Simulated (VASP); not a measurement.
# HgPd (P4/mmm) in VASP: further runs

Runs on HgPd. Level: PBEsol. Tasks: relaxation of shape and atoms at fixed volume.

Everything below comes from runs of VASP 6.6.1. Logs are shortened: lines on timing, memory, paths and dates and some standing lists are left out, and cuts for length are marked.

## 1. The cell of the first run

The structure is tetragonal, space group P4/mmm (No. 123). Conventional cell: a = 3.039 Å, b = 3.039 Å, c = 3.779 Å, α = 90.00°, β = 90.00°, γ = 90.00°. Within 3.8 Å of Hg (site symmetry 4/mmm) lie 8 Pd at 2.86 Å and 6 Hg at 3.04 to 3.78 Å. Within 3.8 Å of Pd (site symmetry 4/mmm) lie 8 Hg at 2.86 Å and 6 Pd at 3.04 to 3.78 Å.

## 2. Relaxation of shape and atoms at fixed volume, PBEsol (17.46 Å³/atom)

File INCAR:

```
PREC     = Accurate       # precision mode
ENCUT    = 600            # plane-wave cutoff, eV
EDIFF    = 1E-6           # SCF threshold, eV
ISMEAR   = 0              # smearing method
SIGMA    = 0.1            # smearing width, eV
LREAL    = False          # projectors in reciprocal space
LASPH    = True           # aspherical terms in the spheres
NELM     = 80             # most SCF steps
ALGO     = Fast           # electronic algorithm
ISIF     = 4              # what is computed and relaxed
LWAVE    = False          # write WAVECAR
LCHARG   = False          # write CHGCAR
GGA      = PS             # functional
IBRION   = 2              # ionic algorithm
NSW      = 50             # ionic steps
EDIFFG   = -0.01          # ionic threshold
```

File KPOINTS:

```
Automatic mesh
0
Gamma
  14 14 12
```

File POSCAR:

```
HgPd
1.0
    3.0393317261      0.0000000000      0.0000000000
    0.0000000000      3.0393317261      0.0000000000
    0.0000000000      0.0000000000      3.7792602174
Hg Pd
1 1
Direct
    0.0000000000      0.0000000000      0.0000000000
    0.5000000000      0.5000000000      0.5000000000
```

Potentials or basis: VASP PAW PBE potentials, release 64 (Hg, Pd).

Command:

```
cat potpaw_PBE.64/Hg/POTCAR potpaw_PBE.64/Pd/POTCAR > POTCAR
mpirun -np 1 vasp_std > vasp.out
```

OUTCAR:

```text
PREC = Accurate
   ENCUT = 600
   EDIFF = 1E-6
   ISMEAR = 0
   LREAL = False
   LASPH = True
   NELM = 80
   ISIF = 4
   GGA = PS
   IBRION = 2
   NSW = 50
   EDIFFG = -0.01

 ion  position               nearest neighbor table
   1  0.000  0.000  0.000-   2 2.86   2 2.86   2 2.86   2 2.86   2 2.86   2 2.86   2 2.86   2 2.86

   2  0.500  0.500  0.500-   1 2.86   1 2.86   1 2.86   1 2.86   1 2.86   1 2.86   1 2.86   1 2.86

  LATTYP: Found a simple tetragonal cell.
 ALAT       =     3.0393317261
 C/A-ratio  =     1.2434510471

  Lattice vectors:

 A1 = (   3.0393317261,   0.0000000000,   0.0000000000)
 A2 = (   0.0000000000,   3.0393317261,   0.0000000000)
 A3 = (   0.0000000000,   0.0000000000,   3.7792602174)

Analysis of symmetry for initial positions (statically):
=====================================================================
 Subroutine PRICEL returns:
 Original cell was already a primitive cell.

 Routine SETGRP: Setting up the symmetry group for a
 simple tetragonal supercell.

 Subroutine GETGRP returns: Found 16 space group operations
 (whereof 16 operations were pure point group operations)
 out of a pool of 16 trial point group operations.

The static configuration has the point symmetry D_4h.

Analysis of symmetry for dynamics (positions and initial velocities):
=====================================================================
 Subroutine PRICEL returns:
 Original cell was already a primitive cell.

 Routine SETGRP: Setting up the symmetry group for a
 simple tetragonal supercell.

 Subroutine GETGRP returns: Found 16 space group operations
 (whereof 16 operations were pure point group operations)
 out of a pool of 16 trial point group operations.

The dynamic configuration has the point symmetry D_4h.

 Subroutine INISYM returns: Found 16 space group operations
 (whereof 16 operations are pure point group operations),
 and found     1 'primitive' translations

----------------------------------------------------------------------------------------

                                     Primitive cell

  volume of cell :      34.9111

  direct lattice vectors                    reciprocal lattice vectors
     3.039331726  0.000000000  0.000000000     0.329019696  0.000000000  0.000000000
     0.000000000  3.039331726  0.000000000     0.000000000  0.329019696  0.000000000
     0.000000000  0.000000000  3.779260217     0.000000000  0.000000000  0.264602050

  length of vectors
     3.039331726  3.039331726  3.779260217     0.329019696  0.329019696  0.264602050

  position of ions in fractional coordinates (direct lattice)
     0.000000000  0.000000000  0.000000000
     0.500000000  0.500000000  0.500000000

  ion indices of the primitive-cell ions
   primitive index   ion index
                 1           1
                 2           2

----------------------------------------------------------------------------------------

 KPOINTS: Automatic mesh

Automatic generation of k-mesh.
 Grid dimensions read from file:
 generate k-points for:   14   14   12

 Generating k-lattice:

  Cartesian coordinates                     Fractional coordinates (reciprocal lattice)
     0.023501407  0.000000000  0.000000000     0.071428571  0.000000000  0.000000000
     0.000000000  0.023501407  0.000000000     0.000000000  0.071428571  0.000000000
     0.000000000  0.000000000  0.022050171     0.000000000  0.000000000  0.083333333

  Length of vectors
     0.023501407  0.023501407  0.022050171

  Shift w.r.t. Gamma in fractional coordinates (k-lattice)
     0.000000000  0.000000000  0.000000000

 Subroutine IBZKPT returns following result:
 ===========================================

 Found    252 irreducible k-points:

 Following reciprocal coordinates:
            Coordinates               Weight
  0.000000  0.000000  0.000000      1.000000
  0.071429  0.000000  0.000000      4.000000
  0.142857  0.000000  0.000000      4.000000
  0.214286  0.000000  0.000000      4.000000
  0.285714  0.000000  0.000000      4.000000
  0.357143  0.000000  0.000000      4.000000
[... 16 lines left out ...]
  0.285714  0.214286  0.000000      8.000000
  0.357143  0.214286  0.000000      8.000000
 [... further k-points ...]
   k-points           NKPTS =    252   k-points in BZ     NKDIM =    252   number of bands    NBANDS=     15
   number of dos      NEDOS =    301   number of ions     NIONS =      2
   total plane-waves  NPLWV =  17280
   dimension x,y,z NGX =    24 NGY =   24 NGZ =   30
   dimension x,y,z NGXF=    48 NGYF=   48 NGZF=   60
   ions per type =               1   1
   NGX,Y,Z   is equivalent  to a cutoff of  13.13, 13.13, 13.20 a.u.
   NGXF,Y,Z  is equivalent  to a cutoff of  26.26, 26.26, 26.39 a.u.
 SYSTEM =  unknown system
   PREC   = accura    normal or accurate (medium, high low for compatibility)
   ISTART =      0    job   : 0-new  1-cont  2-samecut
   ICHARG =      2    charge: 1-file 2-atom 10-const
   ISPIN  =      1    spin polarized calculation?
   LNONCOLLINEAR =      F non collinear calculations
   LSORBIT =      F    spin-orbit coupling
   LASPH  =      T    aspherical Exc in radial PAW
   ENCUT  =  600.0 eV  44.10 Ry    6.64 a.u.   6.07  6.07  7.55*2*pi/ulx,y,z
   NELM   =     80;   NELMIN=  2; NELMDL= -5     # of ELM steps
   EDIFF  = 0.1E-05   stopping-criterion for ELM
   LREAL  =      F    real-space projection
   EDIFFG = -.1E-01   stopping-criterion for IOM
   NSW    =     50    number of steps for IOM
   IBRION =      2    ionic relax: 0-MD 1-quasi-New 2-CG
   NFREE  =      1    steps in history (QN), initial steepest desc. (CG)
   ISIF   =      4    stress and relaxation
   ISYM   =      2    0-nonsym 1-usesym 2-fastsym
   POTIM  = 0.5000    time-step for ionic-motion
   TEBEG  =    0.0;   TEEND  =   0.0 temperature during run
   PSTRESS=    0.0 pullay stress
   NELECT =      22.0000    total number of electrons
   NUPDOWN=      -1.0000    fix difference up-down
   EMIN   =  10.00;   EMAX   =-10.00  energy-range for DOS
   EFERMI =   0.00;   METHOD = LEGACY
   ISMEAR =     0;   SIGMA  =   0.10  broadening in eV -4-tet -1-fermi 0-gaus
   EFERMI_NEDOS =   21; number of points for ismear=-14 and -15
   IALGO  =     68    algorithm
   IMIX   =      4    mixing-type and parameters
     AMIX     =   0.40;   BMIX     =  1.00
     AMIX_MAG =   1.60;   BMIX_MAG =  1.00
  volume/ion in A,a.u.               =      17.46       117.80
  Fermi-wavevector in a.u.,A,eV,Ry     =   1.403551  2.652326 26.802853  1.969954
  Thomas-Fermi vector in A             =   2.526201
   LORBIT       =      0    0 simple, 1 ext, 2 COOP (PROOUT), +10 PAW based schemes
   GGA     = PS    functional components
   LHFCALC =     F    Hartree Fock is set to
   AEXX    =    0.0000 exact exchange contribution
   IVDW    =     0    specifies the selected vdW correction
   LEPSILON=     F    determine dielectric tensor
   LRPA    =     F    only Hartree local field effects (RPA)
 conjugate gradient relaxation of ions
 non-spin polarized calculation
 RMM-DIIS sequential band-by-band and
 Gauss-broadening in eV      SIGMA  =   0.10
  energy-cutoff  :      600.00
  volume of cell :       34.91
 maximum number of plane-waves:      1199
   NGX = 13   NGY = 13   NGZ = 15

 number of electron      22.0000001 magnetization

 Free energy of the ion-electron system (eV)
  ---------------------------------------------------
  ext. energy  EPLUGINS =         0.00000000
  ---------------------------------------------------
  free energy    TOTEN  =        -6.97903230 eV

  energy without entropy =       -6.97646143  energy(sigma->0) =       -6.97774687

 E-fermi :   6.4032     XC(G=0): -12.5584

 val. band max:        6.3726335124   @ k =   0.0714   0.0714   0.2500
 cond. band min:       6.4081630632   @ k =   0.2857   0.2143   0.5000
 fundamental gap:      0.0355295508
 Fermi energy:         6.4032034523

 k-point     1 :       0.0000    0.0000    0.0000
  band No.  band energies     occupation
      1      -3.1429      2.00000
      2      -2.0097      2.00000
      3      -1.6825      2.00000
      4      -0.4624      2.00000
      5      -0.4624      2.00000
      6       0.0160      2.00000
      7       3.1270      2.00000
      8       3.7264      2.00000
      9       4.9381      2.00000
     10       4.9381      2.00000
     11       5.1062      2.00000
     12       8.8023      0.00000
     13      14.2705      0.00000
     14      14.6507      0.00000
     15      14.6507      0.00000

 k-point     2 :       0.0714    0.0000    0.0000
  band No.  band energies     occupation
      1      -3.0394      2.00000
      2      -1.9632      2.00000
      3      -1.6468      2.00000
      4      -0.4968      2.00000
      5      -0.4479      2.00000
      6      -0.0149      2.00000
      7       3.1570      2.00000
      8       3.7291      2.00000
      9       4.7656      2.00000
     10       4.9195      2.00000
     11       5.0451      2.00000
     12       9.1035      0.00000
     13      13.4834      0.00000
     14      14.8340      0.00000
     15      14.8471      0.00000

 k-point     3 :       0.1429    0.0000    0.0000
  band No.  band energies     occupation
      1      -2.7487      2.00000
      2      -1.8203      2.00000
      3      -1.5380      2.00000
      4      -0.5923      2.00000
      5      -0.4067      2.00000
      6      -0.1003      2.00000
      7       3.2180      2.00000
      8       3.7573      2.00000
      9       4.3711      2.00000
     10       4.8668      2.00000
     11       4.8816      2.00000
     12       9.8814      0.00000
     13      12.0365      0.00000
     14      14.8991      0.00000
     15      15.4136      0.00000

 k-point     4 :       0.2143    0.0000    0.0000
  band No.  band energies     occupation
      1      -2.3557      2.00000
      2      -1.5603      2.00000
      3      -1.3358      2.00000
      4      -0.7272      2.00000
      5      -0.3457      2.00000
      6      -0.2210      2.00000
      7       3.2402      2.00000
      8       3.8491      2.00000
      9       3.9325      2.00000
     10       4.6626      2.00000
     11       4.7890      2.00000
     12      10.4158      0.00000
     13      10.9496      0.00000
     14      14.9242      0.00000
     15      16.2951      0.00000
[... 307 lines left out ...]
 k-point    22 :       0.2143    0.2143    0.0000
  band No.  band energies     occupation
      1      -1.5630      2.00000
      2      -1.2336      2.00000
      3      -1.2059      2.00000
      4      -0.8699      2.00000
      5      -0.5980      2.00000
      6      -0.3193      2.00000
      7       3.6921      2.00000
      8       3.7670      2.00000
      9       3.8844      2.00000
     10       4.3006      2.00000
     11       4.8302      2.00000
     12      11.5619      0.00000
     13      11.5882      0.00000
     14      12.2449      0.00000
     15      15.6678      0.00000

 k-point    23 :       0.2857    0.2143    0.0000
  band No.  band energies     occupation
      1      -1.3732      2.00000
      2      -1.1618      2.00000
      3      -1.0010      2.00000
      4      -0.9448      2.00000
      5      -0.6830      2.00000
      6       0.0037      2.00000
      7       3.7408      2.00000
      8       3.7787      2.00000
      9       3.9224      2.00000
     10       4.2930      2.00000
     11       4.7875      2.00000
     12       9.8629      0.00000
     13      12.3131      0.00000
     14      13.1607      0.00000
     15      15.8361      0.00000

 k-point    24 :       0.3571    0.2143    0.0000
  band No.  band energies     occupation
      1      -1.3337      2.00000
      2      -1.1350      2.00000
      3      -1.0916      2.00000
      4      -0.8426      2.00000
      5      -0.7386      2.00000
      6       0.7951      2.00000
      7       3.7132      2.00000
      8       3.7513      2.00000
      9       3.8213      2.00000
     10       4.5353      2.00000
     11       4.7172      2.00000
     12       8.3171      0.00000
     13      13.1515      0.00000
     14      14.2404      0.00000
     15      16.1535      0.00000

 [... further k-points ...]

------------------------ aborting loop because EDIFF is reached ----------------------------------------

  FORCE on cell =-STRESS in cart. coord.  units (eV):
  Direction    XX          YY          ZZ          XY          YZ          ZX
  --------------------------------------------------------------------------------------
  -------------------------------------------------------------------------------------
  Total       -0.6910617     -0.6910617     -0.6668095      0.0000000      0.0000000     -0.0000000
  in kB      -31.7149774    -31.7149774    -30.6019664      0.0000000      0.0000000     -0.0000000
  external PRESSURE =     -31.3439737 kB  Pullay stress =       0.0000000 kB

 VOLUME and BASIS-vectors are now :
 -----------------------------------------------------------------------------
  energy-cutoff  :      600.00
  volume of cell :       34.91
      direct lattice vectors                 reciprocal lattice vectors
     3.039331726  0.000000000  0.000000000     0.329019696  0.000000000  0.000000000
     0.000000000  3.039331726  0.000000000     0.000000000  0.329019696  0.000000000
     0.000000000  0.000000000  3.779260217     0.000000000  0.000000000  0.264602050

 POSITION                                       TOTAL-FORCE (eV/Angst)
 -----------------------------------------------------------------------------------
      0.00000      0.00000      0.00000         0.000000      0.000000      0.000000
      1.51967      1.51967      1.88963         0.000000      0.000000      0.000000
 -----------------------------------------------------------------------------------
    total drift:                                0.000000      0.000000     -0.000000

  FREE ENERGIE OF THE ION-ELECTRON SYSTEM (eV)
  ---------------------------------------------------
  free  energy   TOTEN  =        -6.9790323008 eV

  energy  without entropy=       -6.9764614330  energy(sigma->0) =       -6.97774687

 reached required accuracy - stopping structural energy minimisation
```

It took 35 s on 1 thread of Intel Xeon 6975P-C (Granite Rapids), shared host; peak memory 0.3 GiB.

Results:

- Free energy: -6.9790 eV
- Pressure after relaxing: -3.1 GPa
- Band gap on the k mesh: zero (bands 11 and 12 overlap by 3.85 eV)

Stress tensor (GPa, compression positive):
```
-3.17  0.00  0.00
 0.00 -3.17  0.00
 0.00  0.00 -3.06
```

Final structure:
```xyz
2
Lattice="3.0393 0.0000 0.0000 0.0000 3.0393 0.0000 0.0000 0.0000 3.7793" Properties=species:S:1:pos:R:3 pbc="T T T"
Hg    0.0000    0.0000    0.0000
Pd    1.5197    1.5197    1.8896
```

Caveat: the PAW data sets were made with another functional, which shifts forces and pressure a little; spin-orbit coupling is left out, which moves the levels of the heavy elements.

(Continued in part 2 of 2.)

The gap in the log of VASP goes by the Fermi energy; the results here count the filled bands.